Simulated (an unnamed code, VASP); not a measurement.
## V3P2O8 (P1): VASP beside the unnamed code

Wanted: the spread between two codes on one cell, functional and k mesh. Of the first pair: The structure shown is the start of the unnamed-code relaxation below; VASP solves that cell, so the two are compared at the walk's first step.

Main program and level: unnamed code; plane waves, with VASP 6.6.1 beside it; PBEsol.

In doubt: warnings of the run leave room for a lower electronic state, so energies may not be the lowest and differences between runs may mislead.

### 1. The starting structure

The cell holds 26 atoms: 6 V, 4 P and 16 O. Cell: a = 4.808 Å, b = 6.012 Å, c = 10.353 Å, α = 91.5°, β = 90.1°, γ = 90.0°.

### 2. The unnamed code: relaxation, PBEsol

The unnamed code runs on its PAW soft_1 files.

The two programs are compared at the cell with which this relaxation starts, whose forces are those of its first step.

The input, input.yaml:

```yaml
crystal:
  lattice:
    - [4.8076309, 0.0, 0.0]
    - [-0.0046746, 6.0115436, 0.0]
    - [-0.0132511, -0.2671398, 10.3492047]
  atoms:
    - { symbol: V, position: [0.01191755, 0.24669072, 0.27279444], spin: 1.0 }
    - { symbol: V, position: [0.98745898, 0.7526628, 0.72678431], spin: 1.0 }
    - { symbol: V, position: [0.51157573, 0.75474046, 0.22704011], spin: 1.0 }
    - { symbol: V, position: [0.50109714, 0.50149003, 0.49795365], spin: 1.0 }
    - { symbol: V, position: [0.99853677, 0.50264467, 0.00262936], spin: 1.0 }
    - { symbol: V, position: [0.48945103, 0.24244547, 0.77337534], spin: 1.0 }
    - { symbol: P, position: [0.92490928, 0.24923839, 0.59445026] }
    - { symbol: P, position: [0.57557545, 0.24847368, 0.09500693] }
    - { symbol: P, position: [0.42342151, 0.74885558, 0.90528725] }
    - { symbol: P, position: [0.07630101, 0.75283435, 0.40489297] }
    - { symbol: O, position: [0.81035587, 0.05332008, 0.66943924] }
    - { symbol: O, position: [0.69232537, 0.05394417, 0.17034565] }
    - { symbol: O, position: [0.30729424, 0.94289713, 0.82919837] }
    - { symbol: O, position: [0.19354537, 0.9478013, 0.33004746] }
    - { symbol: O, position: [0.68829791, 0.25588026, 0.95647194] }
    - { symbol: O, position: [0.81430674, 0.2565383, 0.45539168] }
    - { symbol: O, position: [0.18712276, 0.74440673, 0.54381569] }
    - { symbol: O, position: [0.31376037, 0.74523271, 0.04440549] }
    - { symbol: O, position: [0.24047366, 0.27100814, 0.600594] }
    - { symbol: O, position: [0.2601659, 0.26763527, 0.10020417] }
    - { symbol: O, position: [0.73888675, 0.73021237, 0.89936961] }
    - { symbol: O, position: [0.76083284, 0.73420211, 0.39904435] }
    - { symbol: O, position: [0.77067062, 0.45588094, 0.66169078] }
    - { symbol: O, position: [0.72459675, 0.45703858, 0.16306344] }
    - { symbol: O, position: [0.27149677, 0.53940007, 0.83958256] }
    - { symbol: O, position: [0.22562361, 0.54452469, 0.33712294] }
magnetization:
  spin_polarized: true
basis:
  ecutwfc: 420
  xc_grid: 2
hamiltonian:
  xc: pbesol
  pseudopotentials: { kind: paw, paw: { folder: soft_1 }, xc_functional: pbe }
kpoints:
  mp_grid: { grid: [6, 5, 3] }
scf:
  occupations: { method: fermi_dirac, width: 0.01 }
  max_iter: 150
output:
  forces: true
  stress: true
relax:
  f_tol: 0.01
  max_steps: 60
  cell: {}
checkpoint:
  write: "../pbesol.run"
  compress: false
  write_wavefunctions: false
  write_every: 100000
```

Launch:

```console
$ dft run input.yaml --threads 4 --pin off --max-ram 7536MiB --backend cpu --events-out ev --progress --plain --runs-dir out
```

Numbers of over 12 decimals in the logs are rounded to 6 here.

The log of the run:

```text
Engine: dft, aarch64-unknown-linux-gnu
Pseudopotentials: kind: paw
Pseudopotential: V, paw, valence charge 13, recommended cutoff 420 eV (normal), soft_1/V.paw
Pseudopotential: P, paw, valence charge 5, recommended cutoff 420 eV (normal), soft_1/P.paw
Pseudopotential: O, paw, valence charge 6, recommended cutoff 420 eV (normal), soft_1/O.paw
Functional definition: PBEsol
  exchange = pbesol_x
  correlation = pbesol_c
Crystal: 26 atoms, lattice volume = 299.105 Å³
Basis set: ecut = 420 eV, 5799 PW (Γ), exchange–correlation on 72×90×144 points (8 copies of the dense FFT grid, shifted against one another)
Bands: 126, of which v1, the nominal top of the filled ones, is band 97 counted from 1 (96 counted from 0)
Symmetry: 1 space group operations
Space group: P1 (ITA 1), of the structure as read, at distance tolerance 6.7e-5 Å
Magnetic group: BNS 1.1 (UNI 1), of the structure as read, at distance tolerance 6.7e-5 Å
k-points: 46 of 90 (time reversal used)
Non-local potential: V, projectors of the file, l = 0: 3, l = 1: 2, l = 2: 3, l = 3: 1
Non-local potential: P, projectors of the file, l = 0: 2, l = 1: 2, l = 2: 1
Non-local potential: O, projectors of the file, l = 0: 2, l = 1: 2, l = 2: 1
PAW form: soft (Blöchl's): semilocal exchange-correlation on the pseudo side does not see the compensation charge
PAW frozen core: V, regenerated for the run's functional, and the local potential with it (the file was generated under x = pbe(κ = 0.804, μ = 0.219515), c = pbe(β = 0.066725))
PAW frozen core: P, regenerated for the run's functional, and the local potential with it (the file was generated under x = pbe(κ = 0.804, μ = 0.219515), c = pbe(β = 0.066725))
PAW frozen core: O, regenerated for the run's functional, and the local potential with it (the file was generated under x = pbe(κ = 0.804, μ = 0.219515), c = pbe(β = 0.066725))
PAW one-centre angular grid: V, 590 points (default); XC on 64 Gauss nodes
PAW one-centre angular grid: P, 110 points (default); XC on 64 Gauss nodes
PAW one-centre angular grid: O, 110 points (default); XC on 64 Gauss nodes
Initial density: superposition of atomic densities (chi_scale 0.1, normalization cell, long waves kept (reshape's long-wave potential 0.15 eV rms))
Starting moments: Σ|m| = 6 μB on 6 of 26 sites
Initial wavefunctions: pseudopotential atomic-orbital guess
Functional: x = pbesol(κ = 0.804, μ = 0.123457), c = pbesol(β = 0.046)
SCF iter   1: F=—  HF=-29257.251635 eV  |F-HF|=—  |Δ(HF+E_count)|=         —  Δρ=8.69e-2 (↑8.69e-2 ↓4.78e-2)  dr2=5.92e1  dr2_m=3.10e0  M=8.745 μB ∫|m|=8.930 μB  β_m=0.30  ethr=3.10e-3  ⟨swp⟩=5.9  Hψ=44281  notcnv=0  defer=718
Mixer restart at iter 1: flushing history
preconditioner: auto → Kerker (q_TF=auto, 2.538 Å⁻¹)  [metal: Δε(μ)=0.001 eV  Ē_g=11.041 eV  σ=0.010 eV  W_gap=0.03  n_scr=82 (ndim 8)  ℏωp=25.9 eV  f_vac=0.024  D(μ)=31.80/eV (n_scr^D=420)]
spin=Collinear: Kerker preconditioning applied to the charge; magnetization (m = ρ↑ − ρ↓) channel mixes plain (no charge-response kernel on spin).
SCF iter   2: F=—  HF=-29257.003325 eV  |F-HF|=—  |Δ(HF+E_count)|=   2.48e-1  Δρ=6.09e-2 (↑6.09e-2 ↓3.18e-2)  dr2=2.97e1  dr2_m=2.01e0  M=9.416 μB ∫|m|=9.726 μB  β_m=0.59  ethr=3.10e-3  ⟨swp⟩=2.5  Hψ=23311  notcnv=0  defer=1529
SCF iter   3: F=—  HF=-29253.385680 eV  |F-HF|=—  |Δ(HF+E_count)|=    3.62e0  Δρ=1.94e-2 (↑1.94e-2 ↓1.24e-2)  dr2=3.20e0  dr2_m=4.43e-1  M=11.607 μB ∫|m|=11.818 μB  β_m=0.69  ethr=3.10e-3  ⟨swp⟩=3.8  Hψ=25396  notcnv=0  defer=1784
SCF iter   4: F=—  HF=-29253.422401 eV  |F-HF|=—  |Δ(HF+E_count)|=   3.67e-2  Δρ=2.11e-2 (↑1.95e-2 ↓2.11e-2)  dr2=5.74e-1  dr2_m=1.04e0  M=14.504 μB ∫|m|=14.579 μB  β_m=0.84  ethr=1.65e-3  ⟨swp⟩=4.9  Hψ=19578  notcnv=0  defer=1724
SCF iter   5: F=—  HF=-29254.648346 eV  |F-HF|=—  |Δ(HF+E_count)|=    1.23e0  Δρ=2.42e-2 (↑2.42e-2 ↓2.17e-2)  dr2=2.75e-1  dr2_m=1.42e0  M=17.209 μB ∫|m|=17.266 μB  β_m=0.92  ethr=2.96e-4  ⟨swp⟩=4.6  Hψ=22876  notcnv=0  defer=1728
SCF iter   6: F=—  HF=-29256.501854 eV  |F-HF|=—  |Δ(HF+E_count)|=         —  Δρ=1.15e-2 (↑1.15e-2 ↓8.84e-3)  dr2=1.62e-1  dr2_m=2.71e-1  M=18.000 μB ∫|m|=18.263 μB  β_m=1.00  ethr=1.42e-4  ⟨swp⟩=6.2  Hψ=24771  notcnv=0  defer=1748  κ⁻¹=1.7e-3(r=4)
SCF iter   7: F=—  HF=-29256.414926 eV  |F-HF|=—  |Δ(HF+E_count)|=   8.69e-2  Δρ=5.78e-3 (↑5.78e-3 ↓5.50e-3)  dr2=6.66e-2  dr2_m=8.13e-2  M=18.000 μB ∫|m|=18.309 μB  β_m=0.92  ethr=2.58e-5  ⟨swp⟩=7.0  Hψ=25521  notcnv=0  defer=1734
SCF iter   8: F=—  HF=-29256.408339 eV  |F-HF|=—  |Δ(HF+E_count)|=   6.59e-3  Δρ=2.13e-3 (↑2.13e-3 ↓1.64e-3)  dr2=3.86e-2  dr2_m=7.12e-3  M=18.000 μB ∫|m|=18.343 μB  β_m=0.96  ethr=2.58e-5  ⟨swp⟩=5.3  Hψ=23307  notcnv=0  defer=1728
[...]
SCF iter   5: F=-29256.599604 eV  HF=-29256.599604 eV  |F-HF|=5.82e-11  |Δ(HF+E_count)|=  7.60e-10  Δρ=9.41e-8 (↑9.41e-8 ↓6.68e-8)  dr2=1.55e-10  dr2_m=1.57e-12  M=18.000 μB ∫|m|=18.331 μB  ethr=1.00e-12  ⟨swp⟩=2.5  Hψ=31202  notcnv=0
SCF 8 converged in 5 iterations: F = -29256.599604 eV  dr2 = 1.55e-10
relax step   8: F+E_penalty+E_count = -29256.59960387 eV  Δ(F+E_penalty+E_count) = +5.416e-4 eV  max|allowed force component| = 1.134e-3 eV/Å  Δτ_max = 0.0000 Å  P = -0.003 GPa  Ω = 294.444 Å³  stress off target by 7.54e-3 GPa  SCF on the basis re-selected at this cell (its energy is not comparable with the rows above)  (5 SCF iters)
basis re-selected at this cell: Δ(F+E_penalty+E_count) = +5.416e-4 eV, ΔP = -0.002 GPa vs the last step (what re-selecting the basis moved, of the pressure what is left beyond the Pulay correction that the steps carried, after the strain that the cell walked since its last selection, with what the two solves' SCF thresholds leave and, on support functions, any second-order correction that the steps lacked; it is no m [...]
WARN: an SCF from ferrimagnetic starting moments (2.69, 2.69, 2.69, -2.69, -2.69, 2.69, 0.00, 0.00, 0.00, 0.00, 0.00, 0.00, 0.00, 0.00, 0.00, 0.00, 0.00, 0.00, 0.00, 0.00, 0.00, 0.00, 0.00, 0.00, 0.00, 0.00 Bohr magnetons, atom by atom) was not made, by what the run has read of turns of its moments that order reads lower: the deck asks for what bars it, or types moments that do (magnetization.spin_polarized, in the i [...]
SCF converged after 5 iterations
Magnetization: 18.0000 μB (106.0000 up, 88.0000 down)
Absolute magnetization: 18.3505 μB (∫|ρ↑−ρ↓|, with the PAW one-centre terms)
Spin contamination: 0.0447 ħ² per cell (⟨S²⟩ above its minimum at these occupations)
Per-site moments (μB) at R_I (Å): [(2.163063, 0.854873), (2.163060, 0.854872), (2.163074, 0.854875), (2.195143, 0.874862), (2.195161, 0.874869), (2.163071, 0.854874), (0.012466, 0.633678), (0.012465, 0.633676), (0.012465, 0.633677), (0.012466, 0.633677), (0.00397976, 0.636664), (0.00398091, 0.636666), (0.00398066, 0.636665), (0.00397985, 0.636665), (-7.867774178093746e-5, 0.638935), (-7.758910050715683e-5, 0.638936), (-7.775430655326602e-5, 0.638936), (-7.845416267627445e-5, 0.638935), (0.00106735, 0.633678), (0.00106779, 0.633676), (0.00106733, 0.633677), (0.00106782, 0.633677), (-0.00488317, 0.663920), (-0.00488238, 0.663918), (-0.00488282, 0.663918), (-0.00488264, 0.663920)]
Free energy (F): -29256.599604 eV
Harris-Foulkes:  -29256.599604 eV  (|F-HF|=5.82e-11)
Internal energy: -29256.599604 eV  (E = F + TS)
E sigma→0 (E₀):  -29256.599604 eV
Fermi energy:    11.166206 eV
--- Per-component energies (eV) ---
  E_band       = -1518.364423
  E_kinetic    = 4811.417533
  E_local      = -15190.480743  (includes V_loc(G=0)·N_el)
  E_nonlocal   = 1497.449064
  E_hartree    = 5984.508496
  E_xc         = -2107.684704
  E_vxc        = -2569.168846  (∫ρ·V_xc dr)
  E_paw        = -11308.428341  (= ΣΔE_a)
  E_vpaw       = -2036.616006  (= ΣTr[D̂ρ^β])
  E_aug_tail   = 0.018434  (compensation charges beyond the density's cutoff)
  E_ewald      = -12945.046411
  E_core_change = 1.647067  (= ΣΔE_core)
  E_smearing   = -0.000000  (= −TS)
  E_closure    = -0.000000  (closes the sum)
  Σ components = -29256.599604   (vs F -29256.599604, Δ=0.00e0)
--- Forces (eV/Å), atoms counted from 1 ---
  atom   1  V     -0.00040381    -0.00055596     0.00037641
  atom   2  V      0.00045041     0.00050659    -0.00033552
  atom   3  V     -0.00060475     0.00043484    -0.00045663
  atom   4  V     -0.00000716    -0.00001165     0.00006151
  atom   5  V     -0.00002352     0.00001812    -0.00006271
  atom   6  V      0.00059885    -0.00039196     0.00041818
  atom   7  P      0.00034464    -0.00013003    -0.00003145
  atom   8  P     -0.00031439    -0.00037596    -0.00023217
  atom   9  P      0.00041331     0.00032548     0.00018458
  atom  10  P     -0.00027666     0.00019107     0.00012860
  atom  11  O     -0.00113388     0.00018180     0.00011251
  atom  12  O      0.00089933     0.00022906     0.00024689
  atom  13  O     -0.00093976    -0.00020798    -0.00020456
  atom  14  O      0.00109970    -0.00020326    -0.00015350
  atom  15  O      0.00017436     0.00009782    -0.00004450
  atom  16  O     -0.00013587    -0.00007032    -0.00002284
  atom  17  O      0.00013300     0.00004539    -0.00001539
  atom  18  O     -0.00018359    -0.00006135     0.00007800
  atom  19  O      0.00032681    -0.00023447     0.00033652
  atom  20  O     -0.00045402    -0.00020619     0.00038025
  atom  21  O      0.00039140     0.00021198    -0.00036003
  atom  22  O     -0.00036309     0.00023554    -0.00037185
  atom  23  O     -0.00017742    -0.00091352    -0.00069118
  atom  24  O      0.00032923    -0.00083958    -0.00064319
  atom  25  O     -0.00033930     0.00082716     0.00065080
  atom  26  O      0.00019622     0.00089737     0.00065123
  max |Σ_I F_I| component: 4.15e-8 eV/Å
--- Stress (GPa, compression-positive) ---
       -0.002960      -0.000136       0.000324
       -0.000136      -0.006650       0.002893
        0.000324       0.002894       0.002001
  P = ⅓ Tr σ = -0.0025 GPa (-0.025 kbar)
--- Relaxed structure (6 steps of the walk, 6 accepted, 2 SCFs on fresh bases) ---
  F+E_penalty+E_count = -29256.59960387 eV   max|allowed force component| = 1.134e-3 eV/Å   (the final SCF, on the basis selected at the relaxed cell)
  cell:  # Å, volume = 294.4443 Å³
    - [4.749857, 0.00184932, 0.00305054]
    - [-0.002306, 5.961064, 0.00855149]
    - [-0.00662784, -0.250175, 10.398807]
  atoms:
    - { symbol: V, position: [0.00855985, 0.246666, 0.274753] }
    - { symbol: V, position: [0.991439, 0.753334, 0.725247] }
    - { symbol: V, position: [0.508562, 0.753341, 0.225248] }
    - { symbol: V, position: [0.500000, 0.500000, 0.500000] }
    - { symbol: V, position: [1.000001, 0.499999, 5.283803587653908e-7] }
    - { symbol: V, position: [0.491438, 0.246659, 0.774752] }
    - { symbol: P, position: [0.925901, 0.250637, 0.596447] }
    - { symbol: P, position: [0.574101, 0.250639, 0.096448] }
    - { symbol: P, position: [0.425899, 0.749360, 0.903552] }
    - { symbol: P, position: [0.074099, 0.749364, 0.403553] }
    - { symbol: O, position: [0.807125, 0.052807, 0.672803] }
    - { symbol: O, position: [0.692885, 0.052809, 0.172803] }
    - { symbol: O, position: [0.307117, 0.947190, 0.827196] }
    - { symbol: O, position: [0.192876, 0.947194, 0.327198] }
    - { symbol: O, position: [0.684683, 0.258058, 0.956523] }
    - { symbol: O, position: [0.815315, 0.258061, 0.456522] }
    - { symbol: O, position: [0.184684, 0.741940, 0.543478] }
    - { symbol: O, position: [0.315317, 0.741941, 0.043478] }
    - { symbol: O, position: [0.248021, 0.270587, 0.603338] }
    - { symbol: O, position: [0.251981, 0.270588, 0.103340] }
    - { symbol: O, position: [0.748020, 0.729411, 0.896660] }
    - { symbol: O, position: [0.751979, 0.729414, 0.396662] }
    - { symbol: O, position: [0.766727, 0.462126, 0.662254] }
    - { symbol: O, position: [0.733271, 0.462130, 0.162254] }
    - { symbol: O, position: [0.266729, 0.537869, 0.837747] }
    - { symbol: O, position: [0.233272, 0.537875, 0.337746] }
```

Run time: 16 min. Hardware: 4 threads of Arm Neoverse V2, shared host; peak memory 2.7 GiB.

Reading the cycles: dr2 is the Hartree energy of the density residual (eV), the measure of convergence; HF is the Harris–Foulkes estimate of the energy, which meets the free energy F at convergence.

[end of part 1 of 3]

[Lines on the potential files, build, host, timing and source positions are cut from VASP's logs without a mark.]

[Logs are printed without paths, hosts, clocks, repeated set-up lines and the standing remarks that a program may print on its own settings, such as how far it seeks lower states.]

[Hosts, paths, dates, database ids (printed as entryN), source tags and the programs' standing remarks are cut or masked in the printed files.]

[VASP runs that did not converge can be left out without a line of their own.]
